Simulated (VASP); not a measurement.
# GW-BSE spectrum of Ge3N4, part 3 of 3

Wanted: the lowest vertical excitons of Ge3N4 and its absorption. The cell has space group Fd-3m. The start is a cell from a database of measured crystal structures.

VASP 6.6.1, plane waves and PAW; the level of theory is named at each step.

So far, quasiparticle gap on the mesh (eV): step 4 (G0W0) 2.89.

## 5. BSE, Tamm-Dancoff

This step: BSE on G0W0 on LDA; plane waves and PAW (Ge_d_GW, N_GW) (VASP 6.6.1).

The Bethe-Salpeter equation adds the screened attraction of electron and hole to the quasiparticle pairs; ANTIRES = 0 leaves out the coupling to antiresonant pairs.

Input file INCAR:

```
SYSTEM = Ge3N4
PREC = Accurate
ENCUT = 450
ISMEAR = 0
SIGMA = 0.01
LREAL = .FALSE.
GGA = CA
NBANDS = 328
ALGO = BSE
NBANDSO = 5
NBANDSV = 4
OMEGAMAX = 25
NEDOS = 1000
CSHIFT = 0.1
PRECFOCK = Fast
LWAVE = .FALSE.
LCHARG = .FALSE.
ENCUTGW = 100
ANTIRES = 0
```

Input file POSCAR:

```
Ge3N4
1.0
    0.0000000000      4.1545500000      4.1545500000
    4.1545500000      0.0000000000      4.1545500000
    4.1545500000      4.1545500000      0.0000000000
Ge N
6 8
Direct
    0.6250000000      0.6250000000      0.6250000000
    0.1250000000      0.6250000000      0.6250000000
    0.6250000000      0.6250000000      0.1250000000
    0.6250000000      0.1250000000      0.6250000000
    0.0000000000      0.0000000000      0.0000000000
    0.2500000000      0.2500000000      0.2500000000
    0.3832000000      0.3832000000      0.3832000000
    0.3996000000      0.8668000000      0.8668000000
    0.3832000000      0.3832000000      0.8504000000
    0.8668000000      0.3996000000      0.8668000000
    0.8504000000      0.3832000000      0.3832000000
    0.8668000000      0.8668000000      0.8668000000
    0.3832000000      0.8504000000      0.3832000000
    0.8668000000      0.8668000000      0.3996000000
```

Input file KPOINTS:

```
Automatic mesh
0
Gamma
4 4 4
0 0 0
```

The projector-augmented-wave data sets are Ge_d_GW and N_GW (LDA family, release 64).

On the command line:

```console
> mpirun -np 8 vasp_std
```

Output:

```text
[banner, memory and clock lines left out]
running    8 mpi-ranks, on    1 nodes
 distrk:  each k-point on    8 cores,    1 groups
 distr:  one band on    1 cores,    8 groups

 POSCAR found type information on POSCAR GeN
 POSCAR found :  2 types and      14 ions
|                                                                             |
|           W    W    AA    RRRRR   N    N  II  N    N   GGGG   !!!           |
|           W    W   A  A   R    R  NN   N  II  NN   N  G    G  !!!           |
|           W    W  A    A  R    R  N N  N  II  N N  N  G       !!!           |
|           W WW W  AAAAAA  RRRRR   N  N N  II  N  N N  G  GGG   !            |
|           WW  WW  A    A  R   R   N   NN  II  N   NN  G    G                |
|           W    W  A    A  R    R  N    N  II  N    N   GGGG   !!!           |
|                                                                             |
|     For optimal performance we recommend to set                             |
|       NCORE = 2 up to number-of-cores-per-socket                            |
|     NCORE specifies how many cores store one orbital (NPAR=cpu/NCORE).      |
|     This setting can greatly improve the performance of VASP for DFT.       |
|     The default, NCORE=1 might be grossly inefficient on modern             |
|     multi-core architectures or massively parallel machines. Do your        |
|     Unfortunately you need to use the default for GW and RPA                |
|     calculations (for HF NCORE is supported but not extensively tested      |
|     yet).                                                                   |
|                                                                             |

|                                                                             |
|           W    W    AA    RRRRR   N    N  II  N    N   GGGG   !!!           |
|           W    W   A  A   R    R  NN   N  II  NN   N  G    G  !!!           |
|           W    W  A    A  R    R  N N  N  II  N N  N  G       !!!           |
|           W WW W  AAAAAA  RRRRR   N  N N  II  N  N N  G  GGG   !            |
|           WW  WW  A    A  R   R   N   NN  II  N   NN  G    G                |
|           W    W  A    A  R    R  N    N  II  N    N   GGGG   !!!           |
|                                                                             |
|     The default for ENCUTGWSOFT is different in this version of VASP.       |
|     please manually set ENCUTGWSOFT =100 in the INCAR file.                 |
|                                                                             |

 LDA part: xc-table for (Slater(with rela. corr.)+CA(PZ))
 , standard interpolation
 found WAVECAR, reading the header
 POSCAR, INCAR and KPOINTS ok, starting setup
 FFT: planning ... GRIDC
 FFT: planning ... GRID_SOFT
 FFT: planning ... GRID
 reading WAVECAR
 the WAVECAR file was read successfully
 initial charge from wavefunction
 available memory per node:     66.75 GB, setting MAXMEM to     68347

 The Fermi energy was updated, please check that it is located mid-gap
 values below the HOMO (VB) or above the LUMO (CB) will cause erroneous energies
 E-fermi :   6.3739

 the WAVEDER file was read successfully
 responsefunction array rank=     336

 min. memory requirement per mpi rank    267.5 MB, per node   2140.2 MB

 Doing            0  frequencies on each core in blocks of            0
 Found all WFULLXXXX.tmp files
 reading now WFULL0001.tmp
 reading now WFULL0002.tmp
 reading now WFULL0003.tmp
 reading now WFULL0004.tmp
 reading now WFULL0005.tmp
 reading now WFULL0006.tmp
 reading now WFULL0007.tmp
 reading now WFULL0008.tmp
 parallelization over k-points
 Using distributed matrix
 Using distributed eigensolver
 allocating two-electron 4 orbital integral table    5    4    5    4
 BSE setting up matrix
 available memory per node:     66.48 GB, setting MAXMEM to     68075
 Calculate matrix elements of the BSE Hamiltonian:
 Workload is divided into blocks of two-electron 4 orbital integrals computed in
  parallel.
 Each block/integral has dimensions  of (   5,   4,   5,   4) orbitals
 Total number of blocks/integrals:                 2080
 Number of spins:                                     1
 Number of kpoints:                                  64
 Spin channel:                                        1
  Number of blocks of unoccupied bands:               1
  Number of blocks of occupied bands:                 1
 Number of rows/columns of blocks:                   64

                                                        Time (sec)
               Integrals                 Ranks       Real         CPU
  [         1 -        512/      2080]     8         2.03        0.00
  [       513 -       1024/      2080]     8         4.06        0.00
  [      1025 -       1536/      2080]     8         6.08        0.00
  [      1537 -       2048/      2080]     8         8.11        0.00
  [      2049 -       2080/      2080]     8         8.34        0.00

 BSE redistributing all elements
 BSE diagonalizing matrix PDSYEVX_ZHEEVX_DESC
 BSE calculating oscillator strength
```

Wall time 12 s (8 MPI ranks of Intel Xeon Platinum 8259CL at 2.50GHz (Skylake/Cascade Lake), shared host); peak memory 3.5 GiB.

From OUTCAR (step 5):

```text
   NELECT =     124.0000    total number of electrons

 E-fermi :   6.3739

[... 9 parts as in an earlier step ...]

[... 1 further part left out ...]
```

Numbers from this step:

```
lowest excitation : 2.658 eV
```

The imaginary dielectric function, xx has structure finer than the step of the table below, so its rows give means over 0.5 eV, whole bins alone (the curve runs from 0 to 25 eV). Peaks (eV: height): 3.93: 2.70, 4.38: 1.95, 4.88: 4.19, 5.56: 2.66, 6.68: 3.04.

From 5 filled and 4 empty bands alone, without any pair above OMEGAMAX = 25 eV, so strength is missing wherever others contribute; lines are broadened by CSHIFT, which also makes the tail under the first line. The imaginary dielectric function, xx by photon energy; means over each step:

```csv
photon energy (eV),"imaginary dielectric function, xx"
0.5,0.00328
1.0,0.00706
1.5,0.0121
2.0,0.0201
2.5,0.0358
3.0,0.0922
3.5,0.412
4.0,1.56
4.5,1.37
5.0,2.35
5.5,1.85
6.0,0.952
6.5,1.73
7.0,1.28
7.5,0.427
8.0,0.462
8.5,0.0877
9.0,0.0330
9.5,0.0184
10.0,0.0127
10.5,0.00946
11.0,0.00735
11.5,0.00591
12.0,0.00483
12.5,0.00402
13.0,0.00340
13.5,0.00289
14.0,0.00250
14.5,0.00218
15.0,0.00191
15.5,0.00170
16.0,0.00151
16.5,0.00135
17.0,0.00121
17.5,0.00109
18.0,9.9e-4
18.5,9.0e-4
19.0,8.0e-4
19.5,7.5e-4
20.0,7.0e-4
20.5,6.1e-4
21.0,6.0e-4
21.5,5.1e-4
22.0,5.0e-4
22.5,4.8e-4
23.0,4.0e-4
```

Some of the lowest 40 states alone, with states under 2.5 meV apart joined, scaled to the strongest line shown. Exciton lines, with heights relative to the strongest:

```csv
position (eV),lines merged,oscillator strength
2.660,6,0.0
2.671,3,0.0
2.803,3,0.0
2.986,3,0.0
2.994,3,0.0
3.129,2,0.0
3.397,11,100
3.401,5,0.0
```

The lowest excitation lies at 2.658 eV, -280 meV against the direct gap of these orbitals, a distance that this coarse mesh makes far too large. It is dark; the first state with over 2 % of the strongest strength among the lowest 40 lies at 3.397 eV. Peak heights aren't converged with the mesh, least of all at the onset.

## 6. Without the electron-hole attraction

This step: BSE on G0W0 on LDA, without the electron-hole attraction; plane waves and PAW (Ge_d_GW, N_GW) (VASP 6.6.1).

LADDER = .FALSE. removes the attraction and keeps the local fields, which shows what the attraction does.

INCAR, as its differences from that of step 5:

```diff
@@ -19 +19,2 @@
 ANTIRES = 0
+LADDER = .FALSE.
```

POSCAR is that of step 5.

KPOINTS is that of step 5.

On the command line:

```console
> mpirun -np 8 vasp_std
```

Output:

```text
[banner, memory and clock lines left out]
 LDA part: xc-table for (Slater(with rela. corr.)+CA(PZ))
 , standard interpolation
 found WAVECAR, reading the header
 POSCAR, INCAR and KPOINTS ok, starting setup
 FFT: planning ... GRIDC
 FFT: planning ... GRID_SOFT
 FFT: planning ... GRID
 reading WAVECAR
 the WAVECAR file was read successfully
 initial charge from wavefunction
 available memory per node:     65.58 GB, setting MAXMEM to     67154

 Doing            0  frequencies on each core in blocks of            0
 parallelization over k-points
 Using distributed matrix
 Using distributed eigensolver
 allocating two-electron 4 orbital integral table    5    4    5    4
 BSE setting up matrix
 available memory per node:     65.06 GB, setting MAXMEM to     66621
 Calculate matrix elements of the BSE Hamiltonian:
 Workload is divided into blocks of two-electron 4 orbital integrals computed in
  parallel.
 Each block/integral has dimensions  of (   5,   4,   5,   4) orbitals
 Total number of blocks/integrals:                 2080
 Number of spins:                                     1
 Number of kpoints:                                  64
 Spin channel:                                        1
  Number of blocks of unoccupied bands:               1
  Number of blocks of occupied bands:                 1
 Number of rows/columns of blocks:                   64

                                                        Time (sec)
               Integrals                 Ranks       Real         CPU
  [         1 -        512/      2080]     8         1.65        0.00
  [       513 -       1024/      2080]     8         3.41        0.00
  [      1025 -       1536/      2080]     8         5.03        0.00
  [      1537 -       2048/      2080]     8         6.64        0.00
  [      2049 -       2080/      2080]     8         6.83        0.00

[... 7 parts as in an earlier step ...]
```

Run time: 11 s. Hardware: 8 MPI ranks; peak memory 2.7 GiB; 73 s of CPU time.

From OUTCAR (step 6):

```text
   NELECT =     124.0000    total number of electrons

 E-fermi :   6.3739

[... 9 parts as in an earlier step ...]

[... 1 further part left out ...]
```

This step gave:

| Quantity | Value |
| --- | --- |
| lowest excitation | 2.938 eV |

The imaginary dielectric function, xx has structure finer than the step of the table below, so its rows give means over 0.5 eV, whole bins alone (the curve runs from 0 to 25 eV). Peaks (eV: height): 4.18: 2.01, 4.68: 1.59, 5.18: 3.64, 5.81: 2.61, 7.01: 3.74, 8.26: 0.902.

From 5 filled and 4 empty bands alone, without any pair above OMEGAMAX = 25 eV, so strength is missing wherever others contribute; lines are broadened by CSHIFT, which also makes the tail under the first line. The imaginary dielectric function, xx by photon energy; means over each step:

```csv
photon energy (eV),"imaginary dielectric function, xx"
0.5,0.00248
1.0,0.00530
1.5,0.00888
2.0,0.0140
2.5,0.0227
3.0,0.0422
3.5,0.165
4.0,0.854
4.5,1.16
5.0,1.79
5.5,1.60
6.0,1.82
6.5,1.05
7.0,2.44
7.5,0.797
8.0,0.514
8.5,0.321
9.0,0.0654
9.5,0.0263
10.0,0.0167
10.5,0.0120
11.0,0.00905
11.5,0.00713
12.0,0.00574
12.5,0.00474
13.0,0.00396
13.5,0.00335
14.0,0.00289
14.5,0.00250
15.0,0.00218
15.5,0.00192
16.0,0.00170
16.5,0.00152
17.0,0.00135
17.5,0.00122
18.0,0.00110
18.5,0.00100
19.0,9.0e-4
19.5,8.3e-4
20.0,7.6e-4
20.5,7.0e-4
21.0,6.4e-4
21.5,6.0e-4
22.0,5.5e-4
22.5,5.0e-4
23.0,5.0e-4
23.5,4.1e-4
24.0,4.0e-4
24.5,4.0e-4
```

The lowest excitation lies at 2.938 eV, +280 meV against the Tamm-Dancoff singlet. It is dark; the first state with over 2 % of the strongest strength among the lowest 40 lies at 3.675 eV. Peak heights aren't converged with the mesh, least of all at the onset.

## 7. Independent quasiparticles

This step: BSE on G0W0 on LDA, independent quasiparticles; plane waves and PAW (Ge_d_GW, N_GW) (VASP 6.6.1).

With LADDER and LHARTREE off the pairs don't interact at all, so the lowest line must equal the direct gap.

INCAR, as its differences from that of step 6:

```diff
@@ -20 +20,2 @@
 LADDER = .FALSE.
+LHARTREE = .FALSE.
```

POSCAR is that of step 6.

KPOINTS is that of step 6.

On the command line:

```console
> mpirun -np 8 vasp_std
```

Output:

```text
[banner, memory and clock lines left out]
 LDA part: xc-table for (Slater(with rela. corr.)+CA(PZ))
 , standard interpolation
 found WAVECAR, reading the header
 POSCAR, INCAR and KPOINTS ok, starting setup
 FFT: planning ... GRIDC
 FFT: planning ... GRID_SOFT
 FFT: planning ... GRID
 reading WAVECAR
 the WAVECAR file was read successfully
 initial charge from wavefunction
 available memory per node:     63.92 GB, setting MAXMEM to     65457

 Doing            0  frequencies on each core in blocks of            0
 parallelization over k-points
 Using distributed matrix
 Using distributed eigensolver
 allocating two-electron 4 orbital integral table    5    4    5    4
 BSE setting up matrix
 available memory per node:     63.61 GB, setting MAXMEM to     65136
 Calculate matrix elements of the BSE Hamiltonian:
 Workload is divided into blocks of two-electron 4 orbital integrals computed in
  parallel.
 Each block/integral has dimensions  of (   5,   4,   5,   4) orbitals
 Total number of blocks/integrals:                 2080
 Number of spins:                                     1
 Number of kpoints:                                  64
 Spin channel:                                        1
  Number of blocks of unoccupied bands:               1
  Number of blocks of occupied bands:                 1
 Number of rows/columns of blocks:                   64

                                                        Time (sec)
               Integrals                 Ranks       Real         CPU
  [         1 -        512/      2080]     8         0.26        0.00
  [       513 -       1024/      2080]     8         0.48        0.00
  [      1025 -       1536/      2080]     8         0.71        0.00
  [      1537 -       2048/      2080]     8         0.96        0.00
  [      2049 -       2080/      2080]     8         0.97        0.00

[... 7 parts as in an earlier step ...]
```

Elapsed: 4.8 s, on 8 MPI ranks; peak memory 2.7 GiB.

Parts of OUTCAR (step 7):

```text
   NELECT =     124.0000    total number of electrons

 E-fermi :   6.3739

[... 9 parts as in an earlier step ...]

[... 1 further part left out ...]
```

The imaginary dielectric function, xx has structure finer than the step of the table below, so its rows give means over 1 eV, whole bins alone (the curve runs from 0 to 25 eV). Peaks (eV: height): 4.2: 2.19, 4.7: 1.67, 5.2: 3.86, 5.8: 2.66, 7.0: 3.54, 8.3: 0.927.

From 5 filled and 4 empty bands alone, without any pair above OMEGAMAX = 25 eV, so strength is missing wherever others contribute; lines are broadened by CSHIFT, which also makes the tail under the first line. The imaginary dielectric function, xx by photon energy; means over each step:

photon energy (eV), imaginary dielectric function, xx and a bar:
```
        1       0.01 
        2       0.01 
        3       0.05 #
        4       0.81 ##############
        5       1.72 ##############################
        6       1.51 ##########################
        7       1.66 #############################
        8       0.50 #########
        9       0.07 #
       10       0.02 
       11       0.01 
       12       0.01 
       13       0.00 
       14       0.00 
       15       0.00 
       16       0.00 
       17       0.00 
       18       0.00 
       19       0.00 
       20       0.00 
       21       0.00 
       22       0.00 
       23       0.00 
       24       0.00
```

The lowest excitation lies at 2.938 eV, +280 meV against the Tamm-Dancoff singlet. It is dark; the first state with over 2 % of the strongest strength among the lowest 40 lies at 3.673 eV. Peak heights aren't converged with the mesh, least of all at the onset.

## 8. Summary

This step: BSE on G0W0 on LDA; plane waves and PAW (VASP 6.6.1).

Derived from the runs above.

Cost is wall time times ranks on a shared host, for this step alone, without the steps before it. Excitations by level:

```csv
level,first excitation (eV),cost (core minutes)
"BSE, Tamm-Dancoff",2.658,1.57
without the electron-hole attraction,2.938,1.44
independent quasiparticles,2.938,0.64
```

## 9. Summary of results

```yaml
bse_tamm_dancoff: lowest vertical excitation 2.658 eV; direct gap 2.938 eV
without_the_electron_hole_attraction: lowest vertical excitation 2.938 eV; direct gap 2.938 eV
independent_quasiparticles: lowest vertical excitation 2.938 eV; direct gap 2.938 eV
```

**Reading.** The Bethe-Salpeter equation puts the lowest vertical singlet excitation at 2.658 eV, 0.28 eV below the direct gap of 2.938 eV; the states within 10 meV of it carry 0 % of the strength of the strongest such group among the lowest 40 states. The attraction moves the centre of weight of eps2 xx over the computed range by -0.44 eV against the run without the attraction, a shift that holds the same mesh error. The binding energy was not obtained: in a well-screened crystal the exciton spreads over many cells, and on this mesh its distance from the gap is set by the mesh and is far too large. On such a mesh the heights of single peaks aren't converged either. Bands, response cutoff and mesh of the GW step weren't tested in this session. Only vertical pairs enter; the least gap on the mesh is indirect, 2.895 eV, and its phonon-assisted absorption is absent. Only the bands set by NBANDSO and NBANDSV form pairs, and any pair above OMEGAMAX = 25 eV is dropped, so the spectrum is that of this window; the window can cut degenerate bands. Spin-orbit coupling is left out; with Ge in the cell it can split or shift band edges, by an amount that depends on which atoms form them and isn't tested here. The given cell is kept, although it stands at -13.5 GPa at LDA and ENCUT = 450 eV, which holds the mismatch of the given cell with this functional and any basis-set error. Not tabulated here, as repeats of values shown or as unfit to read for their mesh, reference level or band range: eps2 curves (empty bands); eps1 curves and static values (BSE, empty bands, independent quasiparticles, without the electron-hole attraction); exciton binding energies (BSE); line lists of runs without attraction (independent quasiparticles, without the electron-hole attraction).

[Lines on the potential files, build, host, timing and source positions are cut from VASP's logs without a mark.]

[Logs are printed without paths, hosts, clocks, repeated set-up lines and the standing remarks that a program may print on its own settings, such as how far it seeks lower states.]

[Hosts, paths, dates, database ids (printed as entryN), source tags and the programs' standing remarks are cut or masked in the printed files.]

[Pressures printed for these runs are not shown converged in the cutoff: they can be off by several GPa and have the wrong sign.]

[In band tables of VASP the shares of atoms and orbitals are scaled to a sum of 1 inside the atoms' spheres.]
